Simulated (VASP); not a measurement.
# SnS2 (Berndtite-2T): what each functional gives, and what it costs

Aim: the band gap of SnS2 (Berndtite-2T) at many levels of theory on one cell, with the cost of each. The levels: LDA, PBEsol, PBE, TB-mBJ, BLYP, HSE06, B3LYP, HSEsol, PBE0, PBE + SOC, HSE06 + SOC and TB-mBJ + SOC. LASPH is on for some levels and off for others; the table marks which. The start is a cell from a database of measured crystal structures.

Calculated with VASP 6.6.1; LDA; plane waves and PAW (Sn_d, S), in the first sound run; inputs show where later runs differ.

Report form: the programs' logs are mostly left out.

The database entry behind the starting cell differs from later determinations by our own check (c about 0.5 % short), so it need not match the best structure at ambient conditions.

### 1. Set-up

The structure is trigonal, space group P-3m1 (No. 164). Conventional cell: a = 3.639 Å, b = 3.639 Å, c = 5.868 Å, α = 90.00°, β = 90.00°, γ = 120.00°. Sn has 6 S at 2.56 Å nearest. S has 3 Sn at 2.56 Å nearest. Farther neighbours and most contacts between anions are not listed.

### 2. Bands with LDA, k 4×4×3

Levels along the symmetry lines show where the bands peak and cross; KPOINTS_OPT computes them in the converged potential. LDA, the lowest rung, knows the local density alone.

Input file INCAR:

```
SYSTEM = SnS2
PREC = Accurate
ENCUT = 400
EDIFF = 1E-06
NELM = 100
ISMEAR = 0
SIGMA = 0.02
LREAL = .FALSE.
ALGO = Normal
GGA = CA
NBANDS = 26
LORBIT = 11
LWAVE = .FALSE.
LCHARG = .FALSE.
KPAR = 4
```

Input file POSCAR:

```
SnS2
1.0
    3.6390000000      0.0000000000      0.0000000000
   -1.8195000000      3.1514664444      0.0000000000
    0.0000000000      0.0000000000      5.8680000000
Sn S
1 2
Direct
    0.0000000000      0.0000000000      0.0000000000
    0.3333333333      0.6666666667      0.2500000000
    0.6666666667      0.3333333333      0.7500000000
```

Input file KPOINTS:

```
Automatic mesh
0
Gamma
4 4 3
0 0 0
```

Input file KPOINTS_OPT:

```
Line mode
16
Line-mode
Reciprocal
  0.00000000   0.00000000   0.00000000 GAMMA
  0.50000000   0.00000000   0.00000000 M

  0.50000000   0.00000000   0.00000000 M
  0.33333333   0.33333333   0.00000000 K

  0.33333333   0.33333333   0.00000000 K
  0.00000000   0.00000000   0.00000000 GAMMA

  0.00000000   0.00000000   0.00000000 GAMMA
  0.00000000   0.00000000   0.50000000 A

  0.00000000   0.00000000   0.50000000 A
  0.50000000   0.00000000   0.50000000 L

  0.50000000   0.00000000   0.50000000 L
  0.33333333   0.33333333   0.50000000 H

  0.33333333   0.33333333   0.50000000 H
  0.00000000   0.00000000   0.50000000 A

  0.50000000   0.00000000   0.50000000 L
  0.50000000   0.00000000   0.00000000 M

  0.33333333   0.33333333   0.00000000 K
  0.33333333   0.33333333   0.50000000 H
```

The projector-augmented-wave data sets are Sn_d and S (PBE family, release 64).

Command:

```sh
$ mpirun -np 4 vasp_std
```

Wall time 46 s (4 MPI ranks of AMD EPYC 7R43, shared host); peak memory 0.52 GiB.

Spin-orbit coupling is off here; with elements this heavy it splits and shifts levels by tenths of an eV or more. The PAW data sets were made with PBE, though LDA sets exist; this is a small mismatch.

Numbers from this step:

```yaml
scf_cycles: 12
electrons: 26
bands: 26
irreducible_k_points: 9
symmetry_operations: 12
free_energy_toten: -15.05 eV
fermi_energy: 4.732 eV
pressure: -0.1194 GPa
metallic: no
least_gap_on_mesh_and_path: 1.249 eV
least_direct_gap_on_mesh_and_path: 1.764 eV
valence_top_at_k: 0.06667, 0.06667, 0
conduction_bottom_at_k: 0.5, 0, 0.3333
least_direct_gap_at_k: 0, 0, 0
```

Electronic bands along the path, in eV, zero at the valence-band top; v1 is the highest filled band, c1 the lowest empty one:

```tsv
point	v4	v3	v2	v1	c1	c2	c3	c4
Γ	-0.68	-0.38	-0.38	-0.01	1.75	3.43	5.27	5.27
0.47 of the way	-2.12	-1.85	-0.17	-0.15	2.57	4.45	5.99	6.01
M	-2.85	-2.64	-1.13	-0.31	1.57	4.26	5.74	5.98
0.53 of the way	-3.34	-2.81	-1.32	-1.18	1.97	5.78	5.96	6.70
K	-3.67	-3.33	-1.50	-1.50	1.86	6.87	6.87	7.63
0.47 of the way	-3.50	-1.47	-1.34	-0.23	2.60	5.67	5.74	6.35
Γ	-0.68	-0.38	-0.38	-0.01	1.75	3.43	5.27	5.27
0.47 of the way	-0.73	-0.73	-0.31	-0.31	2.43	3.47	5.15	5.15
A	-0.77	-0.77	-0.23	-0.23	2.98	3.51	5.00	5.00
0.53 of the way	-1.87	-1.73	-1.35	-0.45	2.10	4.94	6.12	6.38
L	-2.47	-1.88	-0.79	-0.68	1.33	4.47	5.33	6.25
0.53 of the way	-3.64	-2.76	-0.58	-0.40	2.32	5.03	5.69	6.23
H	-4.21	-3.73	-0.37	-0.37	2.97	5.17	5.17	6.92
0.47 of the way	-2.83	-1.94	-0.86	-0.82	2.65	5.19	6.24	6.26
A	-0.77	-0.77	-0.23	-0.23	2.98	3.51	5.00	5.00
jump to L	-2.47	-1.88	-0.79	-0.68	1.33	4.47	5.33	6.25
0.53 of the way	-2.57	-2.49	-0.80	-0.47	1.31	4.34	6.08	6.33
M	-2.85	-2.64	-1.13	-0.31	1.57	4.26	5.74	5.98
jump to K	-3.67	-3.33	-1.50	-1.50	1.86	6.87	6.87	7.63
0.47 of the way	-3.95	-3.51	-0.98	-0.98	2.32	6.04	6.04	7.32
H	-4.21	-3.73	-0.37	-0.37	2.97	5.17	5.17	6.92
```

Of the projections kept (Sn, S), the largest for each band there; the rest of the weight can lie on other orbitals:

```tsv
point	v4	v3	v2	v1	c1	c2	c3	c4
Γ	S 0.80	S 0.90	S 0.90	S 0.92	S 0.56	Sn 0.67	Sn 0.82	Sn 0.82
M	S 0.77	S 0.67	S 0.87	S 0.91	S 0.51	Sn 0.64	Sn 0.53	Sn 0.69
K	S 0.67	S 0.62	S 0.92	S 0.92	S 0.54	S 0.61	S 0.61	Sn 0.54
Γ	S 0.80	S 0.90	S 0.90	S 0.92	S 0.56	Sn 0.67	Sn 0.82	Sn 0.82
A	S 0.81	S 0.81	S 0.90	S 0.90	S 0.58	Sn 0.68	Sn 0.86	Sn 0.86
L	S 0.65	S 0.75	S 0.89	S 0.91	S 0.52	S 0.62	Sn 0.81	Sn 0.80
```

The gap is 1.25 eV, indirect.

### 3. Bands with PBEsol, k 4×4×3

This step: PBEsol; plane waves and PAW (Sn_d, S) (VASP 6.6.1).

PBEsol restores the gradient expansion of exchange and is tuned for the cells of solids.

INCAR, as its differences from that of step 2:

```diff
@@ -9,3 +9,3 @@
 ALGO = Normal
-GGA = CA
+GGA = PS
 NBANDS = 26
```

POSCAR is that of step 2.

KPOINTS is that of step 2.

KPOINTS_OPT is that of step 2.

Command:

```sh
$ mpirun -np 4 vasp_std
```

Elapsed: 49 s, on 4 MPI ranks; peak memory 0.51 GiB.

The PAW data sets were made with PBE, which is usual practice but a small mismatch for other functionals.

Numbers from this step:

| Item | Value |
| --- | --- |
| free energy (TOTEN) | -14.18 eV |
| Fermi energy | 4.841 eV |
| pressure | 1.474 GPa |
| least gap on mesh and path | 1.326 eV |
| least direct gap on mesh and path | 1.850 eV |
| least direct gap at k | 0.5, 0, 0.2333 |

The electronic bands at the labelled points (eV, zero at the valence-band top; v1 is the highest filled band, c1 the lowest empty one):

```tsv
point	v4	v3	v2	v1	c1	c2	c3	c4
Γ	-0.67	-0.38	-0.38	-0.01	1.87	3.50	5.34	5.34
0.47 of the way	-2.10	-1.83	-0.17	-0.15	2.64	4.54	6.06	6.08
M	-2.83	-2.63	-1.10	-0.31	1.63	4.34	5.78	6.04
0.53 of the way	-3.33	-2.80	-1.31	-1.16	2.04	5.84	6.03	6.74
K	-3.66	-3.31	-1.48	-1.48	1.94	6.92	6.92	7.70
0.47 of the way	-3.47	-1.46	-1.33	-0.22	2.67	5.74	5.82	6.43
Γ	-0.67	-0.38	-0.38	-0.01	1.87	3.50	5.34	5.34
0.47 of the way	-0.72	-0.72	-0.31	-0.31	2.53	3.54	5.22	5.22
A	-0.76	-0.76	-0.24	-0.24	3.07	3.58	5.08	5.08
0.53 of the way	-1.86	-1.72	-1.33	-0.45	2.17	5.02	6.16	6.44
L	-2.46	-1.87	-0.78	-0.67	1.41	4.55	5.41	6.24
0.53 of the way	-3.62	-2.75	-0.58	-0.40	2.39	5.10	5.75	6.30
H	-4.19	-3.70	-0.37	-0.37	3.03	5.25	5.25	7.01
0.47 of the way	-2.83	-1.92	-0.84	-0.82	2.71	5.27	6.29	6.33
A	-0.76	-0.76	-0.24	-0.24	3.07	3.58	5.08	5.08
jump to L	-2.46	-1.87	-0.78	-0.67	1.41	4.55	5.41	6.24
0.53 of the way	-2.56	-2.48	-0.79	-0.47	1.38	4.41	6.12	6.39
M	-2.83	-2.63	-1.10	-0.31	1.63	4.34	5.78	6.04
jump to K	-3.66	-3.31	-1.48	-1.48	1.94	6.92	6.92	7.70
0.47 of the way	-3.94	-3.49	-0.97	-0.97	2.40	6.10	6.10	7.40
H	-4.19	-3.70	-0.37	-0.37	3.03	5.25	5.25	7.01
```

Of the projections kept (Sn, S), the largest for each band there; the rest of the weight can lie on other orbitals:

```tsv
point	v4	v3	v2	v1	c1	c2	c3	c4
Γ	S 0.80	S 0.90	S 0.90	S 0.92	S 0.55	Sn 0.67	Sn 0.82	Sn 0.82
M	S 0.78	S 0.67	S 0.87	S 0.91	Sn 0.50	Sn 0.64	Sn 0.53	Sn 0.69
K	S 0.67	S 0.62	S 0.92	S 0.92	S 0.54	S 0.61	S 0.61	Sn 0.54
Γ	S 0.80	S 0.90	S 0.90	S 0.92	S 0.55	Sn 0.67	Sn 0.82	Sn 0.82
A	S 0.81	S 0.81	S 0.90	S 0.90	S 0.57	Sn 0.69	Sn 0.86	Sn 0.86
L	S 0.66	S 0.75	S 0.89	S 0.91	S 0.51	S 0.61	Sn 0.81	Sn 0.80
```

The gap is 1.33 eV, indirect. Against LDA that is +0.08 eV; the cost is about the same.

### 4. Bands with PBE, k 4×4×3

This step: PBE; plane waves and PAW (Sn_d, S) (VASP 6.6.1).

PBE, the usual starting point, adds the gradient of the density.

INCAR, as its differences from that of step 3:

```diff
@@ -9,3 +9,3 @@
 ALGO = Normal
-GGA = PS
+GGA = PE
 NBANDS = 26
```

POSCAR is that of step 3.

KPOINTS is that of step 3.

KPOINTS_OPT is that of step 3.

Command:

```sh
$ mpirun -np 4 vasp_std
```

Wall time 56 s (4 MPI ranks); peak memory 0.53 GiB.

At this level the cell is under a pressure of 4.5 GPa, so at these settings it is away from equilibrium.

Electronic bands along the path, in eV, zero at the valence-band top; v1 is the highest filled band, c1 the lowest empty one:

```tsv
point	v4	v3	v2	v1	c1	c2	c3	c4
Γ	-0.66	-0.38	-0.38	-0.01	1.98	3.64	5.43	5.43
0.47 of the way	-2.06	-1.81	-0.16	-0.15	2.71	4.67	6.14	6.18
M	-2.78	-2.59	-1.06	-0.31	1.71	4.47	5.92	6.12
0.53 of the way	-3.27	-2.75	-1.27	-1.12	2.11	5.95	6.17	6.83
K	-3.60	-3.25	-1.44	-1.44	2.03	6.99	6.99	7.76
0.47 of the way	-3.41	-1.44	-1.29	-0.22	2.72	5.84	5.93	6.52
Γ	-0.66	-0.38	-0.38	-0.01	1.98	3.64	5.43	5.43
0.47 of the way	-0.71	-0.71	-0.31	-0.31	2.61	3.68	5.31	5.31
A	-0.75	-0.75	-0.24	-0.24	3.13	3.72	5.17	5.17
0.53 of the way	-1.83	-1.69	-1.29	-0.44	2.25	5.14	6.27	6.52
L	-2.42	-1.84	-0.76	-0.66	1.49	4.68	5.53	6.37
0.53 of the way	-3.56	-2.70	-0.57	-0.39	2.46	5.23	5.85	6.39
H	-4.13	-3.63	-0.37	-0.37	3.07	5.36	5.36	7.10
0.47 of the way	-2.78	-1.89	-0.82	-0.79	2.76	5.39	6.38	6.42
A	-0.75	-0.75	-0.24	-0.24	3.13	3.72	5.17	5.17
jump to L	-2.42	-1.84	-0.76	-0.66	1.49	4.68	5.53	6.37
0.53 of the way	-2.52	-2.43	-0.76	-0.46	1.47	4.55	6.24	6.47
M	-2.78	-2.59	-1.06	-0.31	1.71	4.47	5.92	6.12
jump to K	-3.60	-3.25	-1.44	-1.44	2.03	6.99	6.99	7.76
0.47 of the way	-3.87	-3.43	-0.95	-0.95	2.46	6.19	6.19	7.48
H	-4.13	-3.63	-0.37	-0.37	3.07	5.36	5.36	7.10
```

Of the projections kept (Sn, S), the largest for each band there; the rest of the weight can lie on other orbitals:

```tsv
point	v4	v3	v2	v1	c1	c2	c3	c4
Γ	S 0.81	S 0.90	S 0.90	S 0.92	S 0.55	Sn 0.68	Sn 0.82	Sn 0.82
M	S 0.78	S 0.68	S 0.88	S 0.91	Sn 0.50	Sn 0.64	Sn 0.54	Sn 0.69
K	S 0.67	S 0.63	S 0.92	S 0.92	S 0.54	S 0.61	S 0.61	Sn 0.55
Γ	S 0.81	S 0.90	S 0.90	S 0.92	S 0.55	Sn 0.68	Sn 0.82	Sn 0.82
A	S 0.82	S 0.82	S 0.90	S 0.90	S 0.57	Sn 0.69	Sn 0.86	Sn 0.86
L	S 0.66	S 0.76	S 0.89	S 0.91	S 0.51	S 0.60	Sn 0.81	Sn 0.80
```

The gap is 1.42 eV, indirect. Against LDA that is +0.17 eV; this run took 1.2 times the core time.

### 5. Bands with TB-mBJ, k 4×4×3

This step: TB-mBJ; plane waves and PAW (Sn_d, S) (VASP 6.6.1).

TB-mBJ is a local potential fitted to gaps: it costs far less than a hybrid but gives no energy.

INCAR, as its differences from that of step 4:

```diff
@@ -4,3 +4,3 @@
 EDIFF = 1E-06
-NELM = 100
+NELM = 150
 ISMEAR = 0
@@ -9,3 +9,4 @@
 ALGO = Normal
-GGA = PE
+METAGGA = MBJ
+LASPH = .TRUE.
 NBANDS = 26
```

POSCAR is that of step 4.

KPOINTS is that of step 4.

KPOINTS_OPT is that of step 4.

Command:

```sh
$ mpirun -np 4 vasp_std
```

It took 1.8 min on 4 MPI ranks; peak memory 0.55 GiB.

This functional is a potential without an energy, so its energies, forces and stress mean nothing and are not read.

The electronic bands at the labelled points (eV, zero at the valence-band top; v1 is the highest filled band, c1 the lowest empty one):

```tsv
point	v4	v3	v2	v1	c1	c2	c3	c4
Γ	-0.71	-0.38	-0.38	-0.01	2.84	4.64	6.29	6.29
0.47 of the way	-1.87	-1.73	-0.18	-0.13	3.41	5.62	7.00	7.08
M	-2.51	-2.47	-0.83	-0.31	2.44	5.41	6.87	6.98
0.53 of the way	-3.02	-2.50	-1.13	-0.92	2.82	6.74	7.14	7.60
K	-3.29	-3.06	-1.24	-1.24	2.81	7.70	7.70	8.67
0.47 of the way	-3.11	-1.35	-1.14	-0.18	3.39	6.73	6.77	7.43
Γ	-0.71	-0.38	-0.38	-0.01	2.84	4.64	6.29	6.29
0.47 of the way	-0.75	-0.75	-0.32	-0.32	3.34	4.69	6.17	6.17
A	-0.79	-0.79	-0.26	-0.26	3.79	4.74	6.04	6.04
0.53 of the way	-1.76	-1.53	-1.15	-0.42	3.01	6.05	7.14	7.35
L	-2.32	-1.64	-0.66	-0.61	2.28	5.59	6.51	7.19
0.53 of the way	-3.29	-2.46	-0.50	-0.36	3.14	6.14	6.73	7.30
H	-3.77	-3.37	-0.32	-0.32	3.68	6.28	6.28	8.07
0.47 of the way	-2.53	-1.74	-0.74	-0.69	3.38	6.35	7.19	7.25
A	-0.79	-0.79	-0.26	-0.26	3.79	4.74	6.04	6.04
jump to L	-2.32	-1.64	-0.66	-0.61	2.28	5.59	6.51	7.19
0.53 of the way	-2.40	-2.18	-0.64	-0.44	2.28	5.48	7.13	7.30
M	-2.51	-2.47	-0.83	-0.31	2.44	5.41	6.87	6.98
jump to K	-3.29	-3.06	-1.24	-1.24	2.81	7.70	7.70	8.67
0.47 of the way	-3.54	-3.20	-0.81	-0.81	3.18	7.00	7.00	8.41
H	-3.77	-3.37	-0.32	-0.32	3.68	6.28	6.28	8.07
```

Of the projections kept (Sn, S), the largest for each band there; the rest of the weight can lie on other orbitals:

```tsv
point	v4	v3	v2	v1	c1	c2	c3	c4
Γ	S 0.82	S 0.90	S 0.90	S 0.94	S 0.55	Sn 0.69	Sn 0.83	Sn 0.83
M	S 0.81	S 0.71	S 0.90	S 0.91	Sn 0.50	Sn 0.64	Sn 0.59	Sn 0.69
K	S 0.70	S 0.66	S 0.92	S 0.92	S 0.56	S 0.60	S 0.60	Sn 0.57
Γ	S 0.82	S 0.90	S 0.90	S 0.94	S 0.55	Sn 0.69	Sn 0.83	Sn 0.83
A	S 0.83	S 0.83	S 0.89	S 0.89	S 0.57	Sn 0.70	Sn 0.86	Sn 0.86
L	S 0.70	S 0.79	S 0.91	S 0.91	S 0.51	S 0.55	Sn 0.78	Sn 0.80
```

The gap is 2.24 eV, indirect. Against LDA that is +0.99 eV; this run took 2.3 times the core time.

### 6. Bands with BLYP, k 4×4×3

This step: BLYP; plane waves and PAW (Sn_d, S) (VASP 6.6.1).

BLYP comes from molecular chemistry and underbinds dense solids.

Input file INCAR:

```
SYSTEM = SnS2
PREC = Accurate
ENCUT = 400
EDIFF = 1E-06
NELM = 100
ISMEAR = 0
SIGMA = 0.02
LREAL = .FALSE.
ALGO = Normal
GGA = B5
ALDAX = 1
AGGAX = 1
AGGAC = 1
ALDAC = 0
NBANDS = 26
LORBIT = 11
LWAVE = .FALSE.
LCHARG = .FALSE.
KPAR = 4
```

POSCAR is that of step 5.

KPOINTS is that of step 5.

KPOINTS_OPT is that of step 5.

Command:

```sh
$ mpirun -np 4 vasp_std
```

It took 62 s on 4 MPI ranks; peak memory 0.53 GiB; 4 min of CPU time.

At this level the cell is under a pressure of 9.0 GPa, so at these settings it is away from equilibrium.

The electronic bands at the labelled points (eV, zero at the valence-band top; v1 is the highest filled band, c1 the lowest empty one):

```tsv
point	v4	v3	v2	v1	c1	c2	c3	c4
Γ	-0.66	-0.36	-0.36	-0.02	1.91	3.77	5.46	5.46
0.47 of the way	-2.02	-1.78	-0.16	-0.14	2.68	4.73	6.14	6.25
M	-2.73	-2.55	-1.04	-0.29	1.72	4.56	6.12	6.14
0.53 of the way	-3.19	-2.70	-1.24	-1.10	2.08	6.01	6.27	6.96
K	-3.50	-3.20	-1.41	-1.41	1.99	7.03	7.03	7.76
0.47 of the way	-3.35	-1.41	-1.26	-0.21	2.68	5.88	5.97	6.53
Γ	-0.66	-0.36	-0.36	-0.02	1.91	3.77	5.46	5.46
0.47 of the way	-0.71	-0.71	-0.29	-0.29	2.55	3.81	5.33	5.33
A	-0.75	-0.75	-0.22	-0.22	3.07	3.85	5.19	5.19
0.53 of the way	-1.80	-1.65	-1.27	-0.43	2.23	5.21	6.38	6.51
L	-2.38	-1.80	-0.74	-0.65	1.48	4.79	5.59	6.61
0.53 of the way	-3.49	-2.65	-0.55	-0.38	2.41	5.31	5.92	6.43
H	-4.03	-3.58	-0.35	-0.35	3.01	5.43	5.43	7.10
0.47 of the way	-2.71	-1.86	-0.82	-0.76	2.71	5.43	6.45	6.47
A	-0.75	-0.75	-0.22	-0.22	3.07	3.85	5.19	5.19
jump to L	-2.38	-1.80	-0.74	-0.65	1.48	4.79	5.59	6.61
0.53 of the way	-2.48	-2.39	-0.74	-0.45	1.48	4.66	6.39	6.48
M	-2.73	-2.55	-1.04	-0.29	1.72	4.56	6.12	6.14
jump to K	-3.50	-3.20	-1.41	-1.41	1.99	7.03	7.03	7.76
0.47 of the way	-3.78	-3.38	-0.92	-0.92	2.42	6.25	6.25	7.48
H	-4.03	-3.58	-0.35	-0.35	3.01	5.43	5.43	7.10
```

Of the projections kept (Sn, S), the largest for each band there; the rest of the weight can lie on other orbitals:

```tsv
point	v4	v3	v2	v1	c1	c2	c3	c4
Γ	S 0.81	S 0.90	S 0.90	S 0.92	S 0.55	Sn 0.69	Sn 0.82	Sn 0.82
M	S 0.78	S 0.68	S 0.88	S 0.91	S 0.52	Sn 0.65	Sn 0.57	Sn 0.70
K	S 0.68	S 0.63	S 0.92	S 0.92	S 0.55	S 0.58	S 0.58	Sn 0.56
Γ	S 0.81	S 0.90	S 0.90	S 0.92	S 0.55	Sn 0.69	Sn 0.82	Sn 0.82
A	S 0.82	S 0.82	S 0.90	S 0.90	S 0.58	Sn 0.70	Sn 0.86	Sn 0.86
L	S 0.67	S 0.76	S 0.89	S 0.92	S 0.52	S 0.58	Sn 0.80	Sn 0.82
```

The gap is 1.42 eV, indirect. Against LDA that is +0.17 eV; this run took 1.3 times the core time.

### 7. Starting orbitals for the hybrid with PBE, k 4×4×3

This step: PBE; plane waves and PAW (Sn_d, S) (VASP 6.6.1).

A hybrid converges badly from random orbitals, so a cheap semilocal run writes a WAVECAR on the same mesh first.

Input file INCAR:

```
SYSTEM = SnS2
PREC = Accurate
ENCUT = 400
EDIFF = 1E-05
NELM = 100
ISMEAR = 0
SIGMA = 0.02
LREAL = .FALSE.
ALGO = Normal
GGA = PE
NBANDS = 19
LORBIT = 11
LWAVE = .TRUE.
LCHARG = .FALSE.
KPAR = 4
```

POSCAR is that of step 6.

KPOINTS is that of step 6.

Command:

```sh
$ mpirun -np 4 vasp_std
```

Run time: 5.6 s. Hardware: 4 MPI ranks; peak memory 0.49 GiB; 19 s of CPU time.

The gap is read on the k-mesh alone, so it is an upper bound where the band edges lie off the mesh.

A gap read on the k-mesh alone can miss the band edges.

This step gave:

- SCF cycles: 12
- bands: 19
- free energy (TOTEN): -13.06 eV
- Fermi energy: 4.975 eV
- pressure: 4.522 GPa
- valence top at k: 0, 0, 0
- least direct gap at k: 0, 0, 0
- gap on the k-mesh: 1.433 eV
- least direct gap on the k-mesh: 1.988 eV

Force by atom:

```tsv
atom	x (eV/Å)	y (eV/Å)	z (eV/Å)	size
Sn1	0.000	0.000	0.000	0.000
S2	0.000	0.000	0.187	0.187
S3	0.000	0.000	-0.187	0.187
```

### 8. Bands with HSE06, k 4×4×3

This step: HSE06; plane waves and PAW (Sn_d, S) (VASP 6.6.1).

HSE06 mixes in a quarter of exact exchange at short range, at far higher cost; in semiconductors this cures much of the gap error, while metals seldom gain.

Input file INCAR:

```
SYSTEM = SnS2
PREC = Accurate
ENCUT = 400
EDIFF = 1E-06
NELM = 100
ISMEAR = 0
SIGMA = 0.02
LREAL = .FALSE.
ALGO = Normal
LHFCALC = .TRUE.
AEXX = 0.25
GGA = PE
HFSCREEN = 0.2
LASPH = .TRUE.
NBANDS = 19
PRECFOCK = Fast
LORBIT = 11
LWAVE = .FALSE.
LCHARG = .FALSE.
KPAR = 4
```

POSCAR is that of step 7.

KPOINTS is that of step 7.

KPOINTS_OPT, as its differences from that of step 6:

```diff
@@ -1,3 +1,3 @@
 Line mode
-16
+6
 Line-mode
```

The WAVECAR or CHGCAR of an earlier step is read.

Command:

```sh
$ mpirun -np 4 vasp_std
```

Wall time 9.4 min (4 MPI ranks); peak memory 0.94 GiB.

The k-mesh is coarse for exact exchange; levels may shift by about 0.1 eV on a finer one.

The electronic bands at the labelled points (eV, zero at the valence-band top; v1 is the highest filled band, c1 the lowest empty one):

```tsv
point	v4	v3	v2	v1	c1	c2	c3	c4
Γ	-0.69	-0.36	-0.36	-0.02	2.99	4.65	6.59	6.59
0.40 of the way	-1.81	-1.73	-0.11	-0.10	3.90	5.65	7.02	7.26
M	-3.03	-2.79	-1.10	-0.28	2.59	5.53	6.94	7.32
0.60 of the way	-3.62	-3.01	-1.46	-1.21	3.06	7.40	7.48	8.10
K	-3.89	-3.51	-1.54	-1.54	2.97	8.27	8.27	9.06
0.40 of the way	-3.77	-1.82	-1.55	-0.37	3.58	7.25	7.41	7.89
Γ	-0.69	-0.36	-0.36	-0.02	2.99	4.65	6.59	6.59
0.40 of the way	-0.73	-0.73	-0.30	-0.30	3.50	4.69	6.48	6.48
A	-0.78	-0.78	-0.21	-0.21	4.20	4.74	6.30	6.30
0.60 of the way	-2.11	-1.90	-1.27	-0.47	3.02	6.16	7.34	7.94
L	-2.60	-1.99	-0.80	-0.67	2.39	5.73	6.64	7.40
0.60 of the way	-4.01	-3.09	-0.56	-0.39	3.63	6.37	6.87	7.83
H	-4.48	-3.91	-0.38	-0.38	4.15	6.47	6.47	8.38
0.40 of the way	-3.28	-2.30	-0.80	-0.73	3.78	6.48	7.53	7.71
A	-0.78	-0.78	-0.21	-0.21	4.20	4.74	6.30	6.30
jump to L	-2.60	-1.99	-0.80	-0.67	2.39	5.73	6.64	7.40
0.40 of the way	-2.67	-2.43	-0.75	-0.53	2.33	5.65	7.22	7.52
M	-3.03	-2.79	-1.10	-0.28	2.59	5.53	6.94	7.32
jump to K	-3.89	-3.51	-1.54	-1.54	2.97	8.27	8.27	9.05
0.40 of the way	-4.13	-3.65	-1.12	-1.12	3.34	7.55	7.55	8.87
H	-4.48	-3.91	-0.38	-0.38	4.15	6.47	6.47	8.38
```

Of the projections kept (Sn, S), the largest for each band there; the rest of the weight can lie on other orbitals:

```tsv
point	v4	v3	v2	v1	c1	c2	c3	c4
Γ	S 0.80	S 0.90	S 0.90	S 0.92	S 0.52	Sn 0.68	Sn 0.83	Sn 0.83
M	S 0.78	S 0.68	S 0.89	S 0.90	Sn 0.55	Sn 0.64	Sn 0.55	Sn 0.70
K	S 0.67	S 0.62	S 0.92	S 0.92	Sn 0.51	S 0.60	S 0.60	S 0.63
Γ	S 0.80	S 0.90	S 0.90	S 0.92	S 0.52	Sn 0.68	Sn 0.83	Sn 0.83
A	S 0.81	S 0.81	S 0.89	S 0.89	S 0.53	Sn 0.69	Sn 0.86	Sn 0.86
L	S 0.66	S 0.76	S 0.90	S 0.91	Sn 0.54	S 0.59	Sn 0.82	Sn 0.80
```

The gap is 2.33 eV, indirect. Against LDA that is +1.08 eV; this run took 12 times the core time, on fewer points of the path.

[end of part 1 of 3]

[Lines on the potential files, build, host, timing and source positions are cut from VASP's logs without a mark.]

[Logs are printed without paths, hosts, clocks, repeated set-up lines and the standing remarks that a program may print on its own settings, such as how far it seeks lower states.]

[Hosts, paths, dates, database ids (printed as entryN), source tags and the programs' standing remarks are cut or masked in the printed files.]

[A measured line is paired with the nearest computed mode of its activity, which favours agreement.]

[In band tables of VASP the shares of atoms and orbitals are scaled to a sum of 1 inside the atoms' spheres.]
